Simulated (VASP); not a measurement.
# ScSi2 (P6/mmm) in VASP: notebook

The runs below take ScSi2 through relaxation of cell and atoms, single point, with PBE.

All numbers are computed with VASP 6.6.1; they aren't measurements. Logs are shortened: lines on timing, memory, paths and dates and some standing lists are left out, and cuts for length are marked.

### Step 1. The crystal as given

It takes space group P6/mmm (No. 191, hexagonal). Conventional cell: a = 3.998 Å, b = 3.998 Å, c = 3.575 Å, α = 90.00°, β = 90.00°, γ = 120.00°. Sc (site symmetry 6/mmm) is surrounded by 12 Si at 2.92 Å. Si (site symmetry -6m2) is surrounded by 3 Si at 2.31 Å.

### Step 2. Relaxation of cell and atoms, PBE, target pressure 3 GPa, at which the enthalpy is minimised

INCAR

```
SYSTEM = ScSi2
PREC = Accurate ; ENCUT = 600
EDIFF = 1E-7 ; ISMEAR = 0
SIGMA = 0.1 ; LREAL = .False.
LASPH = .True. ; NELM = 100
ALGO = Normal ; ISIF = 3
LWAVE = .False. ; LCHARG = .False.
GGA = PE ; IBRION = 2
NSW = 70 ; EDIFFG = -0.008
PSTRESS = 30.0
```

KPOINTS

```
Automatic mesh
0
Gamma
  12 12 12
  0 0 0
```

POSCAR

```
ScSi2
1.0
    3.9984959088      0.0000000000      0.0000000000
   -1.9992479544      3.4627990339      0.0000000000
    0.0000000000      0.0000000000      3.5753455289
Sc Si
1 2
Direct
    0.0000000000      0.0000000000      0.0000000000
    0.3333333333      0.6666666667      0.5000000000
    0.6666666667      0.3333333333      0.5000000000
```

Potentials or basis: VASP PAW PBE potentials, release 64 (Sc_sv, Si).

Started as:

```bash
$ cat potpaw_PBE.64/Sc_sv/POTCAR potpaw_PBE.64/Si/POTCAR > POTCAR
$ mpirun -np 1 vasp_std > vasp.out
```

OUTCAR:

```text
SYSTEM = ScSi2
   PREC = Accurate
   ENCUT = 600
   EDIFF = 1E-7
   ISMEAR = 0
   LREAL = .False.
   LASPH = .True.
   NELM = 100
   ISIF = 3
   GGA = PE
   IBRION = 2
   NSW = 70
   EDIFFG = -0.008
   PSTRESS = 30.0

 ion  position               nearest neighbor table
   1  0.000  0.000  0.000-   2 2.92   3 2.92   2 2.92   3 2.92   2 2.92   2 2.92   3 2.92   3 2.92
                             3 2.92   3 2.92   2 2.92   2 2.92
   2  0.333  0.667  0.500-   3 2.31   3 2.31   3 2.31   1 2.92   1 2.92   1 2.92   1 2.92   1 2.92
                             1 2.92
   3  0.667  0.333  0.500-   2 2.31   2 2.31   2 2.31   1 2.92   1 2.92   1 2.92   1 2.92   1 2.92
                             1 2.92

  LATTYP: Found a hexagonal cell.
 ALAT       =     3.9984959088
 C/A-ratio  =     0.8941726115

  Lattice vectors:

 A1 = (   3.9984959088,   0.0000000000,   0.0000000000)
 A2 = (  -1.9992479544,   3.4627990339,   0.0000000000)
 A3 = (   0.0000000000,   0.0000000000,   3.5753455289)

Analysis of symmetry for initial positions (statically):
=====================================================================
 Subroutine PRICEL returns:
 Original cell was already a primitive cell.

 Routine SETGRP: Setting up the symmetry group for a
 hexagonal supercell.

 Subroutine GETGRP returns: Found 24 space group operations
 (whereof 24 operations were pure point group operations)
 out of a pool of 24 trial point group operations.

The static configuration has the point symmetry D_6h.

Analysis of symmetry for dynamics (positions and initial velocities):
=====================================================================
 Subroutine PRICEL returns:
 Original cell was already a primitive cell.

 Routine SETGRP: Setting up the symmetry group for a
 hexagonal supercell.

 Subroutine GETGRP returns: Found 24 space group operations
 (whereof 24 operations were pure point group operations)
 out of a pool of 24 trial point group operations.

The dynamic configuration has the point symmetry D_6h.

 Subroutine INISYM returns: Found 24 space group operations
 (whereof 24 operations are pure point group operations),
 and found     1 'primitive' translations

----------------------------------------------------------------------------------------

                                     Primitive cell

  volume of cell :      49.5042

  direct lattice vectors                    reciprocal lattice vectors
     3.998495909  0.000000000  0.000000000     0.250094041  0.144391862  0.000000000
    -1.999247954  3.462799034  0.000000000     0.000000000  0.288783724  0.000000000
     0.000000000  0.000000000  3.575345529     0.000000000  0.000000000  0.279693247

  length of vectors
     3.998495909  3.998495909  3.575345529     0.288783724  0.288783724  0.279693247

  position of ions in fractional coordinates (direct lattice)
     0.000000000  0.000000000  0.000000000
     0.333333333  0.666666667  0.500000000
     0.666666667  0.333333333  0.500000000

  ion indices of the primitive-cell ions
   primitive index   ion index
                 1           1
                 2           2
                 3           3

----------------------------------------------------------------------------------------

 KPOINTS: Automatic mesh

Automatic generation of k-mesh.
 Grid dimensions read from file:
 generate k-points for:   12   12   12

 Generating k-lattice:

  Cartesian coordinates                     Fractional coordinates (reciprocal lattice)
     0.020841170  0.012032655  0.000000000     0.083333333  0.000000000  0.000000000
     0.000000000  0.024065310  0.000000000     0.000000000  0.083333333  0.000000000
     0.000000000  0.000000000  0.023307771     0.000000000  0.000000000  0.083333333

  Length of vectors
     0.024065310  0.024065310  0.023307771

  Shift w.r.t. Gamma in fractional coordinates (k-lattice)
     0.000000000  0.000000000  0.000000000

 Subroutine IBZKPT returns following result:
 ===========================================

 Found    133 irreducible k-points:

 Following reciprocal coordinates:
            Coordinates               Weight
  0.000000  0.000000  0.000000      1.000000
  0.083333 -0.000000  0.000000      6.000000
  0.166667 -0.000000  0.000000      6.000000
  0.250000 -0.000000  0.000000      6.000000
  0.333333 -0.000000  0.000000      6.000000
  0.416667 -0.000000  0.000000      6.000000
[... 16 lines left out ...]
  0.250000 -0.000000  0.083333     12.000000
  0.333333 -0.000000  0.083333     12.000000
 [... further k-points ...]
   k-points           NKPTS =    133   k-points in BZ     NKDIM =    133   number of bands    NBANDS=     13
   number of dos      NEDOS =    301   number of ions     NIONS =      3
   total plane-waves  NPLWV =  30720
   dimension x,y,z NGX =    32 NGY =   32 NGZ =   30
   dimension x,y,z NGXF=    64 NGYF=   64 NGZF=   60
   ions per type =               1   2
   NGX,Y,Z   is equivalent  to a cutoff of  13.30, 13.30, 13.95 a.u.
   NGXF,Y,Z  is equivalent  to a cutoff of  26.61, 26.61, 27.90 a.u.
 SYSTEM =  ScSi2
   PREC   = accura    normal or accurate (medium, high low for compatibility)
   ISTART =      0    job   : 0-new  1-cont  2-samecut
   ICHARG =      2    charge: 1-file 2-atom 10-const
   ISPIN  =      1    spin polarized calculation?
   LNONCOLLINEAR =      F non collinear calculations
   LSORBIT =      F    spin-orbit coupling
   LASPH  =      T    aspherical Exc in radial PAW
   ENCUT  =  600.0 eV  44.10 Ry    6.64 a.u.   7.99  7.99  7.14*2*pi/ulx,y,z
   NELM   =    100;   NELMIN=  2; NELMDL= -5     # of ELM steps
   EDIFF  = 0.1E-06   stopping-criterion for ELM
   LREAL  =      F    real-space projection
   EDIFFG = -.8E-02   stopping-criterion for IOM
   NSW    =     70    number of steps for IOM
   IBRION =      2    ionic relax: 0-MD 1-quasi-New 2-CG
   NFREE  =      1    steps in history (QN), initial steepest desc. (CG)
   ISIF   =      3    stress and relaxation
   ISYM   =      2    0-nonsym 1-usesym 2-fastsym
   POTIM  = 0.5000    time-step for ionic-motion
   TEBEG  =    0.0;   TEEND  =   0.0 temperature during run
   PSTRESS=   30.0 pullay stress
   NELECT =      19.0000    total number of electrons
   NUPDOWN=      -1.0000    fix difference up-down
   EMIN   =  10.00;   EMAX   =-10.00  energy-range for DOS
   EFERMI =   0.00;   METHOD = LEGACY
   ISMEAR =     0;   SIGMA  =   0.10  broadening in eV -4-tet -1-fermi 0-gaus
   EFERMI_NEDOS =   21; number of points for ismear=-14 and -15
   IALGO  =     38    algorithm
   IMIX   =      4    mixing-type and parameters
     AMIX     =   0.40;   BMIX     =  1.00
     AMIX_MAG =   1.60;   BMIX_MAG =  1.00
  volume/ion in A,a.u.               =      16.50       111.36
  Fermi-wavevector in a.u.,A,eV,Ry     =   1.189722  2.248248 19.258199  1.415438
  Thomas-Fermi vector in A             =   2.325823
   LORBIT       =      0    0 simple, 1 ext, 2 COOP (PROOUT), +10 PAW based schemes
   GGA     = PE    functional components
   LHFCALC =     F    Hartree Fock is set to
   AEXX    =    0.0000 exact exchange contribution
   IVDW    =     0    specifies the selected vdW correction
   LEPSILON=     F    determine dielectric tensor
   LRPA    =     F    only Hartree local field effects (RPA)
 conjugate gradient relaxation of ions
 non-spin polarized calculation
 Gauss-broadening in eV      SIGMA  =   0.10
  energy-cutoff  :      600.00
  volume of cell :       49.50
 maximum number of plane-waves:      1677
 NGX is ok and might be reduce to    32
   NGX = 15   NGY = 15   NGZ = 15

--------------------------------------- Ionic step        1  -------------------------------------------

 number of electron      19.0000003 magnetization

 Free energy of the ion-electron system (eV)
  ---------------------------------------------------
  ext. energy  EPLUGINS =         0.00000000
  ---------------------------------------------------
  free energy    TOTEN  =       -18.21048369 eV

  energy without entropy =      -18.20495548  energy(sigma->0) =      -18.20771959

------------------------ aborting loop because EDIFF is reached ----------------------------------------

  FORCE on cell =-STRESS in cart. coord.  units (eV):
  Direction    XX          YY          ZZ          XY          YZ          ZX
  --------------------------------------------------------------------------------------
  -------------------------------------------------------------------------------------
  Total        0.9902858      0.9902858      0.7600401      0.0000000      0.0000000      0.0000000
  in kB       32.0500831     32.0500831     24.5983030      0.0000000      0.0000000      0.0000000
  external PRESSURE =      -0.4338436 kB  Pullay stress =      30.0000000 kB
[... 63 lines left out ...]
  enthalpy is  TOTEN    =       -17.2839666714 eV   P V=        0.9263386066

--------------------------------------- Ionic step        3  -------------------------------------------

 number of electron      19.0000003 magnetization

 Free energy of the ion-electron system (eV)
  ---------------------------------------------------
  ext. energy  EPLUGINS =         0.00000000
  ---------------------------------------------------
  free energy    TOTEN  =       -18.20987604 eV

  energy without entropy =      -18.20426705  energy(sigma->0) =      -18.20707154

 E-fermi :   8.1485     XC(G=0): -10.8827

 val. band max:        8.1433689309   @ k =   0.2500   0.0833   0.2500
 cond. band min:       8.1672143304   @ k =   0.1667  -0.0000   0.5000
 fundamental gap:      0.0238453996
 Fermi energy:         8.1485428582

 k-point     1 :       0.0000    0.0000    0.0000
  band No.  band energies     occupation
      1     -41.5526      2.00000
      2     -20.2215      2.00000
      3     -20.2215      2.00000
      4     -20.1465      2.00000
      5      -4.5781      2.00000
      6       4.3944      2.00000
      7       4.3944      2.00000
      8       6.6615      2.00000
      9       6.9354      2.00000
     10       6.9419      2.00000
     11       8.7658      0.00000
     12       8.7658      0.00000
     13       9.9025      0.00000
[... 353 lines left out ...]
 k-point    24 :       0.3333   -0.0000    0.0833
  band No.  band energies     occupation
      1     -41.5497      2.00000
      2     -20.2608      2.00000
      3     -20.2299      2.00000
      4     -20.1493      2.00000
      5      -3.2396      2.00000
      6       0.5087      2.00000
      7       3.9021      2.00000
      8       5.7278      2.00000
      9       6.1821      2.00000
     10       9.1840      0.00000
     11       9.4075      0.00000
     12       9.7004      0.00000
     13       9.9321      0.00000

 [... further k-points ...]
[... 5 lines left out ...]
  --------------------------------------------------------------------------------------
  -------------------------------------------------------------------------------------
  Total        0.9049325      0.9049325      0.9108050      0.0000000     -0.0000000      0.0000000
  in kB       29.3241994     29.3241994     29.5144962      0.0000000     -0.0000000      0.0000000
  external PRESSURE =      -0.6123683 kB  Pullay stress =      30.0000000 kB
[... 18 lines left out ...]
  FREE ENERGIE OF THE ION-ELECTRON SYSTEM (eV)
  ---------------------------------------------------
  free  energy   TOTEN  =       -18.2098760390 eV

  energy  without entropy=      -18.2042670466  energy(sigma->0) =      -18.20707154

  enthalpy is  TOTEN    =       -17.2840885784 eV   P V=        0.9257874606

 reached required accuracy - stopping structural energy minimisation
```

Wall time 2.6 min (1 thread of AMD EPYC 7R43 (Zen 3), shared host); peak memory 0.23 GiB.

What came out:

* Free energy: -18.2099 eV
* Relaxed volume: 16.48 Å³/atom
* Relaxed cell: a = 4.006 Å, b = 4.006 Å, c = 3.557 Å, α = 90.00°, β = 90.00°, γ = 120.00°
* Space group after relaxing (to 0.05 Å): P6/mmm (No. 191)
* Energy change on relaxing (the enthalpy is what falls): +0.2 meV/atom
* Ionic steps: 3
* Pressure after relaxing: 2.9 GPa
* Band gap on the k mesh: none (metal or under the smearing width)

Step by step:
| step | energy change (eV) | largest force (eV/Å) | pressure (GPa) | volume (Å³) |
| --- | --- | --- | --- | --- |
| 1 | 0.0000 | 0.0000 | 2.96 | 49.50 |
| 2 | 0.0002 | 0.0000 | 2.95 | 49.47 |
| 3 | 0.0006 | 0.0000 | 2.94 | 49.44 |

Final structure:
```
Sc Si
1.0
     4.00624    0.00000    0.00000
    -2.00312    3.46951    0.00000
     0.00000    0.00000    3.55710
Sc Si
1 2
Direct
  0.00000 0.00000 0.00000
  0.33333 0.66667 0.50000
  0.66667 0.33333 0.50000
```

Caveat: the cell is relaxed towards a set pressure, so the enthalpy falls and the energy may rise.

### Step 3. Single point, PBE

This run uses another cell than the first one, of 13.63 Å³/atom, 0.826 times its volume.

INCAR

```
SYSTEM = ScSi2
PREC     = Accurate       ! precision mode
ENCUT    = 520            ! plane-wave cutoff, eV
EDIFF    = 1E-6           ! SCF threshold, eV
ISMEAR   = 0              ! smearing method
SIGMA    = 0.1            ! smearing width, eV
LREAL    = .FALSE.        ! projectors in reciprocal space
LASPH    = .TRUE.         ! aspherical terms in the spheres
NELM     = 100            ! most SCF steps
ALGO     = Normal         ! electronic algorithm
ISIF     = 2              ! what is computed and relaxed
LWAVE    = .FALSE.        ! write WAVECAR
LCHARG   = .FALSE.        ! write CHGCAR
GGA      = PE             ! functional
NBANDS   = 16             ! bands
```

KPOINTS

```
Automatic mesh
0
G
  12 12 12
  0 0 0
```

POSCAR

```
ScSi2
1.0
    3.8441624299      0.0000000000      0.0000000000
   -1.9220812149      3.3291423206      0.0000000000
    0.0000000000      0.0000000000      3.1948344446
Sc Si
1 2
Direct
    0.0000000000      0.0000000000      0.0000000000
    0.3333333333      0.6666666667      0.5000000000
    0.6666666667      0.3333333333      0.5000000000
```

Potentials or basis: VASP PAW PBE potentials, release 64 (Sc_sv, Si).

Started as:

```bash
$ cat potpaw_PBE.64/Sc_sv/POTCAR potpaw_PBE.64/Si/POTCAR > POTCAR
$ mpirun -np 1 vasp_std > vasp.out
```

OUTCAR:

```text
SYSTEM = ScSi2
   PREC = Accurate
   ENCUT = 520
   EDIFF = 1E-6
   ISMEAR = 0
   LREAL = .FALSE.
   LASPH = .TRUE.
   NELM = 100
   ISIF = 2
   GGA = PE

 ion  position               nearest neighbor table
   1  0.000  0.000  0.000-   2 2.73   3 2.73   2 2.73   3 2.73   3 2.73   3 2.73   2 2.73   2 2.73
                             3 2.73   3 2.73   2 2.73   2 2.73
   2  0.333  0.667  0.500-   3 2.22   3 2.22   3 2.22   1 2.73   1 2.73   1 2.73   1 2.73   1 2.73
                             1 2.73
   3  0.667  0.333  0.500-   2 2.22   2 2.22   2 2.22   1 2.73   1 2.73   1 2.73   1 2.73   1 2.73
                             1 2.73

  LATTYP: Found a hexagonal cell.
[... 656 lines left out ...]
  --------------------------------------------------------------------------------------
  -------------------------------------------------------------------------------------
  Total        7.6710239      7.6710239      7.7397798      0.0000000     -0.0000000     -0.0000000
  in kB      300.5948027    300.5948027    303.2890559      0.0000000     -0.0000000     -0.0000000
  external PRESSURE =     301.4928871 kB  Pullay stress =       0.0000000 kB

 VOLUME and BASIS-vectors are now :
 -----------------------------------------------------------------------------
  energy-cutoff  :      520.00
  volume of cell :       40.89
      direct lattice vectors                 reciprocal lattice vectors
     3.844162430  0.000000000  0.000000000     0.260134689  0.150188833  0.000000000
    -1.922081215  3.329142321  0.000000000     0.000000000  0.300377666  0.000000000
     0.000000000  0.000000000  3.194834445     0.000000000  0.000000000  0.313005264

 POSITION                                       TOTAL-FORCE (eV/Angst)
 -----------------------------------------------------------------------------------
      0.00000      0.00000      0.00000        -0.000000     -0.000000      0.000000
     -0.00000      2.21943      1.59742        -0.000000      0.000000      0.000000
      1.92208      1.10971      1.59742         0.000000     -0.000000      0.000000
 -----------------------------------------------------------------------------------
    total drift:                                0.000000     -0.000000      0.000000

  FREE ENERGIE OF THE ION-ELECTRON SYSTEM (eV)
  ---------------------------------------------------
  free  energy   TOTEN  =       -17.4160386150 eV

  energy  without entropy=      -17.4073125650  energy(sigma->0) =      -17.41167559
```

Wall time 66 s (1 thread of AMD EPYC 7R43 (Zen 3), shared host); peak memory 0.19 GiB.

Results:

```yaml
Free_energy: -17.4160 eV
Pressure: 30.1 GPa
Band_gap_on_the_k_mesh: none (metal or under the smearing width)
```

Stress tensor (GPa, compression positive):
```
30.06  0.00  0.00
 0.00 30.06  0.00
 0.00  0.00 30.33
```

Caveat: the pressure on the cell as given is tens of GPa.
